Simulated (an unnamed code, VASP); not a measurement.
# TaGe2 in two plane-wave programs, part 2 of 2

One calculation is typed for both programs; each brings its own data sets. How far apart do they land? The cell is taken from a series of runs on this material, whose earlier steps may have relaxed, scaled, displaced or heated it; both programs get it as it stands.

VASP 6.6.1 and the unnamed code.

So far: The structure; VASP: relaxation of cell and atoms, PBE with D3(BJ).

### 3. The unnamed code: relaxation of cell and atoms, PBE with D3(BJ)

Level of this step: the unnamed code beside VASP: Kohn-Sham DFT, plane waves, PBE with D3(BJ) (unnamed code).

The unnamed code runs on its default PAW (the set named soft_2) files.

The same cell, functional, mesh and smearing now go to the unnamed code, which takes its cutoff from its data sets.

The input, input.yaml:

```yaml
crystal:
  lattice:
    - [4.938, 0.0, 0.0]
    - [-2.469, 4.2764334439, 0.0]
    - [0.0, 0.0, 6.73]
  atoms:
    - { symbol: Ta, position: [0.5, 0.0, 0.5] }
    - { symbol: Ta, position: [0.5, 0.5, 0.8333333333] }
    - { symbol: Ta, position: [0.0, 0.5, 0.1666666667] }
    - { symbol: Ge, position: [0.164, 0.328, 0.5] }
    - { symbol: Ge, position: [0.836, 0.164, 0.8333333333] }
    - { symbol: Ge, position: [0.672, 0.836, 0.1666666667] }
    - { symbol: Ge, position: [0.836, 0.672, 0.5] }
    - { symbol: Ge, position: [0.164, 0.836, 0.8333333333] }
    - { symbol: Ge, position: [0.328, 0.164, 0.1666666667] }
kpoints:
  mp_grid: { grid: [9, 9, 6] }
hamiltonian:
  xc: pbe
  dispersion: d3bj
scf:
  occupations: { method: gaussian, width: 0.1 }
output:
  forces: true
  stress: true
  eigenvalues: true
  write_density: true
  write_potential: true
  elf: true
  volumetric_format: npy
relax:
  adjacent_minimum: "off"
  f_tol: 0.005
  max_steps: 60
  cell: { stress_tol: 0.03 }
```

Command:

```
$ dft run input.yaml --threads 4 --pin off --max-ram 16384MiB --backend cpu --events-out ev --progress --plain --runs-dir out
```

Numbers of over 12 decimals in the logs are rounded to 6 here.

What it wrote:

```text
Engine: dft, aarch64-unknown-linux-gnu
Pseudopotentials: kind: paw
Pseudopotential: Ta, paw, valence charge 13, recommended cutoff 420 eV (normal), Ta.paw
Pseudopotential: Ge, paw, valence charge 14, recommended cutoff 420 eV (normal), Ge.paw
Functional definition: PBE
  parameter kappa = 0.804
  parameter beta = 0.066725
  exchange = pbe_x(kappa = kappa, mu = beta*pi^2/3)
  correlation = pbe_c(beta = beta)
Crystal: 9 atoms, lattice volume = 142.118 Å³
Basis set: ecut = 420 eV, 2777 PW (Γ), exchange–correlation on 72×72×90 points (8 copies of the dense FFT grid, shifted against one another)
Bands: 74, of which v1, the nominal top of the filled ones, is band 62 counted from 1 (61 counted from 0)
Symmetry: 12 space group operations
Space group: P6222 (ITA 180), of the structure as read, at distance tolerance 5.2e-5 Å
k-points: 48 of 486 (time reversal used)
Non-local potential: Ta, projectors of the file, l = 0: 3, l = 1: 2, l = 2: 2, l = 3: 1
Non-local potential: Ge, projectors of the file, l = 0: 2, l = 1: 2, l = 2: 3, l = 3: 1
PAW form: soft (Blöchl's): semilocal exchange-correlation on the pseudo side does not see the compensation charge
PAW one-centre angular grid: Ta, 590 points (default); XC on 64 Gauss nodes
PAW one-centre angular grid: Ge, 590 points (default); XC on 64 Gauss nodes
Initial density: superposition of atomic densities (neutral atoms: chi_scale 0, normalization atom), corrected by the library's trained network
Initial wavefunctions: pseudopotential atomic-orbital guess
Functional: x = pbe(κ = 0.804, μ = 0.219515), c = pbe(β = 0.066725)
SCF iter   1: F=—  HF=-55573.254458 eV  |F-HF|=—  |Δ(HF+E_count)|=         —  Δρ=2.82e-3  dr2=6.81e-3  ethr=1.77e-3  ⟨swp⟩=5.8  Hψ=14493  notcnv=0
preconditioner: auto → Kerker (q_TF=auto, 2.663 Å⁻¹)  [metal: Δε(μ)=0.025 eV  Ē_g=19.605 eV  σ=0.100 eV  W_gap=0.14  n_scr=40 (ndim 8)  ℏωp=31.0 eV  f_vac=0.000  D(μ)=4.53/eV (n_scr^D=34)]
SCF iter   2: F=—  HF=-55573.256794 eV  |F-HF|=—  |Δ(HF+E_count)|=   2.34e-3  Δρ=1.67e-3  dr2=2.55e-3  ethr=5.54e-6  ⟨swp⟩=2.0  Hψ=4504  notcnv=0  defer=1
SCF iter   3: F=—  HF=-55573.257889 eV  |F-HF|=—  |Δ(HF+E_count)|=   1.10e-3  Δρ=1.85e-4  dr2=6.74e-5  ethr=2.08e-6  ⟨swp⟩=2.0  Hψ=4206  notcnv=0  defer=1
SCF iter   4: F=—  HF=-55573.257867 eV  |F-HF|=—  |Δ(HF+E_count)|=   2.22e-5  Δρ=6.65e-5  dr2=5.84e-6  ethr=5.48e-8  ⟨swp⟩=2.0  Hψ=5647  notcnv=0  defer=1
SCF iter   5: F=—  HF=-55573.257864 eV  |F-HF|=—  |Δ(HF+E_count)|=   3.15e-6  Δρ=3.13e-5  dr2=8.34e-7  ethr=4.75e-9  ⟨swp⟩=2.0  Hψ=5642  notcnv=0  defer=1
SCF iter   6: F=-55573.257863 eV  HF=-55573.257863 eV  |F-HF|=1.89e-8  |Δ(HF+E_count)|=   1.31e-7  Δρ=8.43e-6  dr2=9.88e-8  ethr=8.13e-11  ⟨swp⟩=9.9  Hψ=24987  notcnv=0
SCF 1 converged in 6 iterations: F = -55573.257863 eV  dr2 = 9.88e-8
  greatest PAW one-centre occupation: 0.999 electrons in one spin orbital (limit 2), on the Ta atom at site 2 (counted from 0), in its partial waves of l = 0
relax step   1: F+E_penalty+E_count = -55573.25786341 eV  Δ(F+E_penalty+E_count) = +0.000e0 eV  max|allowed force component| = 1.135e-2 eV/Å  Δτ_max = 0.0000 Å  P = +0.720 GPa  Ω = 142.118 Å³  (6 SCF iters, dr2 threshold 1.00e-7 eV, accepted)
Crystal: 9 atoms, lattice volume = 143.367 Å³
Initial density: handed on by an earlier stage of this run
Initial wavefunctions: those handed on with the density
iter 1 solved again at ethr=1.69e-6 eV; its pass at ethr=3.10e-3 eV (dr2=2.07e-3 eV) is discarded
SCF iter   1: F=—  HF=-55573.257721 eV  |F-HF|=—  |Δ(HF+E_count)|=         —  Δρ=8.04e-4  dr2=2.30e-3  ethr=1.69e-6  ⟨swp⟩=2.0  Hψ=14455  notcnv=0
preconditioner: auto → Kerker (q_TF=auto, 2.660 Å⁻¹)  [metal: Δε(μ)=0.028 eV  Ē_g=19.584 eV  σ=0.100 eV  W_gap=0.16  n_scr=40 (ndim 8)  ℏωp=30.9 eV  f_vac=0.000  D(μ)=4.49/eV (n_scr^D=34)]
SCF iter   2: F=—  HF=-55573.257399 eV  |F-HF|=—  |Δ(HF+E_count)|=   3.22e-4  Δρ=4.56e-4  dr2=7.57e-4  ethr=1.69e-6  ⟨swp⟩=1.9  Hψ=3719  notcnv=0
SCF iter   3: F=—  HF=-55573.257218 eV  |F-HF|=—  |Δ(HF+E_count)|=   1.81e-4  Δρ=1.10e-4  dr2=2.40e-5  ethr=6.16e-7  ⟨swp⟩=2.0  Hψ=4187  notcnv=0
[...]
SCF 2 converged in 6 iterations: F = -55573.257205 eV  dr2 = 1.12e-8
[...]
preconditioner: auto → Kerker (q_TF=auto, 2.662 Å⁻¹)  [metal: Δε(μ)=0.027 eV  Ē_g=19.590 eV  σ=0.100 eV  W_gap=0.15  n_scr=40 (ndim 8)  ℏωp=30.9 eV  f_vac=0.000  D(μ)=4.52/eV (n_scr^D=34)]
[...]
SCF iter   4: F=—  HF=-55573.259354 eV  |F-HF|=—  |Δ(HF+E_count)|=   2.01e-9  Δρ=3.11e-7  dr2=6.72e-11  ethr=1.00e-12  ⟨swp⟩=2.0  Hψ=5934  notcnv=0
iter 5 did not close the SCF: its close was put off for the readings that it lacked (scf_convergence_deferred on its scf_iter line)
SCF iter   5: F=-55573.259354 eV  HF=-55573.259354 eV  |F-HF|=0.00e0  |Δ(HF+E_count)|=  7.28e-12  Δρ=1.33e-7  dr2=1.40e-11  ethr=1.00e-12  ⟨swp⟩=1.0  Hψ=3552  notcnv=0
iter 6 did not close the SCF: its close was put off for the readings that it lacked (scf_convergence_deferred on its scf_iter line)
SCF iter   6: F=-55573.259354 eV  HF=-55573.259354 eV  |F-HF|=7.28e-12  |Δ(HF+E_count)|=  7.28e-12  Δρ=1.32e-8  dr2=2.10e-13  ethr=1.00e-12  ⟨swp⟩=1.0  Hψ=3552  notcnv=0
iter 7 did not close the SCF: its close was put off for the readings that it lacked (scf_convergence_deferred on its scf_iter line)
SCF iter   7: F=-55573.259354 eV  HF=-55573.259354 eV  |F-HF|=2.91e-11  |Δ(HF+E_count)|=  1.46e-11  Δρ=2.65e-9  dr2=1.28e-14  ethr=1.00e-12  ⟨swp⟩=1.0  Hψ=3552  notcnv=0
iter 8 did not close the SCF: its close was put off for the readings that it lacked (scf_convergence_deferred on its scf_iter line)
SCF iter   8: F=-55573.259354 eV  HF=-55573.259354 eV  |F-HF|=7.28e-12  |Δ(HF+E_count)|=    0.00e0  Δρ=6.47e-10  dr2=9.20e-16  ethr=1.00e-12  ⟨swp⟩=1.0  Hψ=3552  notcnv=0
SCF iter   9: F=-55573.259354 eV  HF=-55573.259354 eV  |F-HF|=7.28e-12  |Δ(HF+E_count)|=  7.28e-12  Δρ=1.51e-10  dr2=3.86e-17  ethr=1.00e-12  ⟨swp⟩=2.1  Hψ=8077  notcnv=0
SCF 5 converged in 9 iterations: F = -55573.259354 eV  dr2 = 3.86e-17
relax step   5: F+E_penalty+E_count = -55573.25935357 eV  Δ(F+E_penalty+E_count) = -1.928e-4 eV  max|allowed force component| = 2.910e-5 eV/Å  Δτ_max = 0.0000 Å  P = +0.001 GPa  Ω = 142.703 Å³  stress off target by 2.65e-3 GPa  SCF on the basis re-selected at this cell (its energy is not comparable with the rows above)  (9 SCF iters)
basis re-selected at this cell: Δ(F+E_penalty+E_count) = -1.928e-4 eV, ΔP = +0.001 GPa vs the last step (what re-selecting the basis moved, of the pressure what is left beyond the Pulay correction that the steps carried, after the strain that the cell walked since its last selection, with what the two solves' SCF thresholds leave and, on support functions, any second-order correction that the steps lacked; it is no measure of the basis error at this ecutwfc). The dense FFT grid was sized anew with the basis: this SCF ran on 36×36×48 points, the steps before it on 36×36×45, so part of this shift can come from that change (see relax.cell in the input reference). [rest of the remark cut]
SCF converged after 9 iterations
Free energy (F): -55573.259354 eV
Harris-Foulkes:  -55573.259354 eV  (|F-HF|=7.28e-12)
Internal energy: -55573.236778 eV  (E = F + TS)
E sigma→0 (E₀):  -55573.248066 eV
Entropy (-TS):   -0.022576 eV (-2.508 meV/atom)
Fermi energy:    16.763878 eV
--- Per-component energies (eV) ---
  E_band       = -649.258024
  E_kinetic    = 1781.724598
  E_local      = -13417.927645  (includes V_loc(G=0)·N_el)
  E_nonlocal   = 2556.395433
  E_hartree    = 5830.795348
  E_xc         = -1117.971946
  E_vxc        = -1012.542687  (∫ρ·V_xc dr)
  E_paw        = -37310.518577  (= ΣΔE_a)
  E_vpaw       = -2218.500836  (= ΣTr[D̂ρ^β])
  E_aug_tail   = 0.002416  (compensation charges beyond the density's cutoff)
  E_ewald      = -13891.038330
  E_disp       = -4.698076  (pairwise vdW)
  E_smearing   = -0.022576  (= −TS)
  E_closure    = -0.000000  (closes the sum)
  Σ components = -55573.259354   (vs F -55573.259354, Δ=0.00e0)
--- Forces (eV/Å), atoms counted from 1 ---
  atom   1  Ta    -0.00000000     0.00000000    -0.00000000
  atom   2  Ta     0.00000000     0.00000000     0.00000000
  atom   3  Ta    -0.00000000    -0.00000000    -0.00000000
  atom   4  Ge     0.00000000    -0.00002910     0.00000000
  atom   5  Ge     0.00002520    -0.00001455     0.00000000
  atom   6  Ge     0.00002520     0.00001455    -0.00000000
  atom   7  Ge     0.00000000     0.00002910     0.00000000
  atom   8  Ge    -0.00002520     0.00001455     0.00000000
  atom   9  Ge    -0.00002520    -0.00001455     0.00000000
  max |Σ_I F_I| component: 5.55e-17 eV/Å
--- Stress (GPa, compression-positive) ---
        0.002653      -0.000000      -0.000000
       -0.000000       0.002653      -0.000000
       -0.000000      -0.000000      -0.000939
  P = ⅓ Tr σ = 0.0015 GPa (0.015 kbar)
--- Band table (eV; the first three rows and the last of 48) ---
  k-point 0: bands = [... 58 lower, 14.3969, 14.5587, 14.5587, 15.1904, 17.6699, 19.2319, 19.5088, 19.5088, ... 8 higher]
  k-point 1: bands = [... 58 lower, 14.6662, 14.6733, 15.1276, 15.1547, 17.9194, 19.0065, 19.5183, 19.5411, ... 8 higher]
  k-point 2: bands = [... 58 lower, 14.7068, 14.8781, 14.9999, 16.5840, 18.2006, 18.7834, 19.4248, 19.5899, ... 8 higher]
  k-point 47: bands = [... 58 lower, 16.0096, 16.0096, 16.6736, 16.6736, 17.6335, 18.6741, 18.6741, 18.7330, ... 8 higher]
--- Relaxed structure (4 steps of the walk, 3 accepted, 1 SCFs on fresh bases) ---
  F+E_penalty+E_count = -55573.25935357 eV   max|allowed force component| = 2.910e-5 eV/Å   (the final SCF, on the basis selected at the relaxed cell)
  cell:  # Å, volume = 142.7028 Å³
    - [4.942926, 0.0, 0]
    - [-2.471463, 4.280699, 2.4650933138577027e-19]
    - [0, 3.8794191982458983e-19, 6.744252]
  atoms:
    - { symbol: Ta, position: [0.5, 0, 0.5] }
    - { symbol: Ta, position: [0.5, 0.5, 0.833333] }
    - { symbol: Ta, position: [0, 0.5, 0.166667] }
    - { symbol: Ge, position: [0.163948, 0.327896, 0.5] }
    - { symbol: Ge, position: [0.836052, 0.163948, 0.833333] }
    - { symbol: Ge, position: [0.672104, 0.836052, 0.166667] }
    - { symbol: Ge, position: [0.836052, 0.672104, 0.5] }
    - { symbol: Ge, position: [0.163948, 0.836052, 0.833333] }
    - { symbol: Ge, position: [0.327896, 0.163948, 0.166667] }
```

Wall time 83 s (4 threads of Arm Neoverse V1, shared host); peak memory 0.81 GiB.

In the SCF lines HF is the Harris–Foulkes energy and dr2 the Hartree energy of the density residual, in eV; the loop may stop once dr2 is under the threshold and the program's other checks hold. Hψ counts applications of the Hamiltonian.

### 4. Side by side

Known differences besides the potentials themselves: the data sets hold 123 valence electrons in the unnamed code (on its default PAW (the set named soft_2) files) and 117 in VASP; the cutoff is 420 eV in the unnamed code and 500 eV in VASP; the unnamed code adds a Pulay correction to the stress that steers its cell, VASP none. Total energies have different zeros and are not compared.

Compared:

| quantity | unnamed code | VASP | difference |
| --- | --- | --- | --- |
| volume (Å³) | 142.70 | 142.83 | -0.09 % |
| edge a after relaxation, in the typed setting (Å) | 4.943 | 4.945 | -0.04 % |
| edge c after relaxation, in the typed setting (Å) | 6.744 | 6.746 | -0.02 % |

### 5. Outcome

| Quantity | Value |
| --- | --- |
| difference in volume (relaxation of cell and atoms, PBE with D3(BJ)) | -0.092 % |

In words: The difference in volume is -0.092 % (relaxation of cell and atoms, PBE with D3(BJ)), within the 1.2 % picked in this series as the mark of a large difference, as far as the stopping tolerances let one tell. The data sets hold unlike numbers of valence electrons (123 in the unnamed code and 117 in VASP), so part of the differences may come from the potentials. Such differences can come from data sets, numerical settings and the points named under the comparisons, not from the functional's error against experiment.

[Lines on the potential files, build, host, timing and source positions are cut from VASP's logs without a mark.]

[Logs are printed without paths, hosts, clocks, repeated set-up lines and the standing remarks that a program may print on its own settings, such as how far it seeks lower states.]

[Hosts, paths, dates, database ids (printed as entryN), source tags and the programs' standing remarks are cut or masked in the printed files.]

[VASP runs that did not converge can be left out without a line of their own.]
